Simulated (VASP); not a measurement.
Input of a VASP 6.6.1 run:

INCAR

```
PREC     = Accurate       # precision mode
ENCUT    = 520            # plane-wave cutoff, eV
EDIFF    = 1E-6           # SCF threshold, eV
ISMEAR   = 0              # smearing method
SIGMA    = 0.05           # smearing width, eV
LREAL    = F              # projectors in reciprocal space
LASPH    = T              # aspherical terms in the spheres
NELM     = 100            # most SCF steps
ALGO     = Normal         # electronic algorithm
ISIF     = 2              # what is computed and relaxed
LWAVE    = F              # write WAVECAR
LCHARG   = F              # write CHGCAR
GGA      = PE             # functional
NBANDS   = 28             # bands
```

KPOINTS

```
Automatic mesh
0
Gamma
  4 4 4
```

The input POSCAR:

```
RbSrCl3
1.0
    5.6963040000      0.0000000000      0.0000000000
    0.0000000000      5.6963040000      0.0000000000
    0.0000000000      0.0000000000      5.6963040000
Rb Sr Cl
1 1 3
Direct
    0.5000000000      0.5000000000      0.5000000000
   -0.0228049294     -0.0228049294     -0.0228049294
    0.5000000000      0.0000000000      0.0000000000
    0.0000000000      0.5000000000      0.0000000000
    0.0000000000      0.0000000000      0.5000000000
```

Potentials or basis: VASP PAW PBE potentials, release 64 (Rb_sv, Sr_sv, Cl).

Run with:

```sh
$ cat potpaw_PBE.64/Rb_sv/POTCAR potpaw_PBE.64/Sr_sv/POTCAR potpaw_PBE.64/Cl/POTCAR > POTCAR
$ mpirun -np 1 vasp_std > vasp.out
```

(1) Predict the pressure.

(2) Predict the largest force.

## Answers

(1) 0.4 GPa.

(2) 1.030 eV/Å.

Caveat: forces of over 1 eV/Å show positions far from the minimum, so gaps and moduli don't describe the material at rest.

Run time: the PBE single point behind this (5 atoms in its input) took 36 s of wall time on one MPI rank of Intel Xeon 6975P-C (Granite Rapids). The host was shared with other jobs.
